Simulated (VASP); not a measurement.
Wanted: the native input for a VASP 6.6.1 run.

```
Task                   : single point
Functional             : PBEsol
Potentials or basis    : VASP PAW PBE potentials, release 64 (Ag, Au)
Cutoff                 : 520 eV
k mesh                 : 5 × 5 × 5
Occupations            : fermi-dirac, width 0.05 eV
Spin                   : no spin polarisation
Dipole correction      : no
Further INCAR settings : ALGO = Normal; EDIFF = 1e-06; NBANDS = 30
```

The structure of Ag3Au lies in POSCAR:

```
Ag3Au
1.0
    4.0685152275      0.0000000000      0.0000000000
    0.0000000000      4.0685152275      0.0000000000
    0.0000000000      0.0000000000      4.0685152275
Ag Au
3 1
Direct
    0.5000000000      0.0000000000      0.5000000000
    0.0000000000      0.5000000000      0.5000000000
    0.5000000000      0.5000000000      0.0000000000
    0.0000000000      0.0000000000      0.0000000000
```

The input as run:

INCAR

```
SYSTEM = Ag3Au
ALGO = Normal
EDIFF = 1E-6
ENCUT = 520
GGA = PS
ISIF = 2
ISMEAR = -1
LASPH = .TRUE.
LCHARG = .FALSE.
LREAL = .FALSE.
LWAVE = .FALSE.
NBANDS = 30
NELM = 80
PREC = Accurate
SIGMA = 0.05
```

KPOINTS

```
k-points
0
G
  5 5 5
  0 0 0
```

Potentials or basis: VASP PAW PBE potentials, release 64 (Ag, Au).

Run with:

```console
$ cat potpaw_PBE.64/Ag/POTCAR potpaw_PBE.64/Au/POTCAR > POTCAR
$ mpirun -np 1 vasp_std > vasp.out
```

Results of the run:

```yaml
Pressure: -0.2 GPa
Band_gap_on_the_k_mesh: zero (band 22 reaches 10.05 eV, above the bottom of band 23 at 8.30 eV)
```

Caveat: the PAW data sets were made with another functional, which shifts forces and pressure a little; spin-orbit coupling is left out, which moves the levels of the heavy elements.

Wall time 23 s on 1 thread of Intel Xeon 8259CL (shared host), peak memory 0.17 GiB.
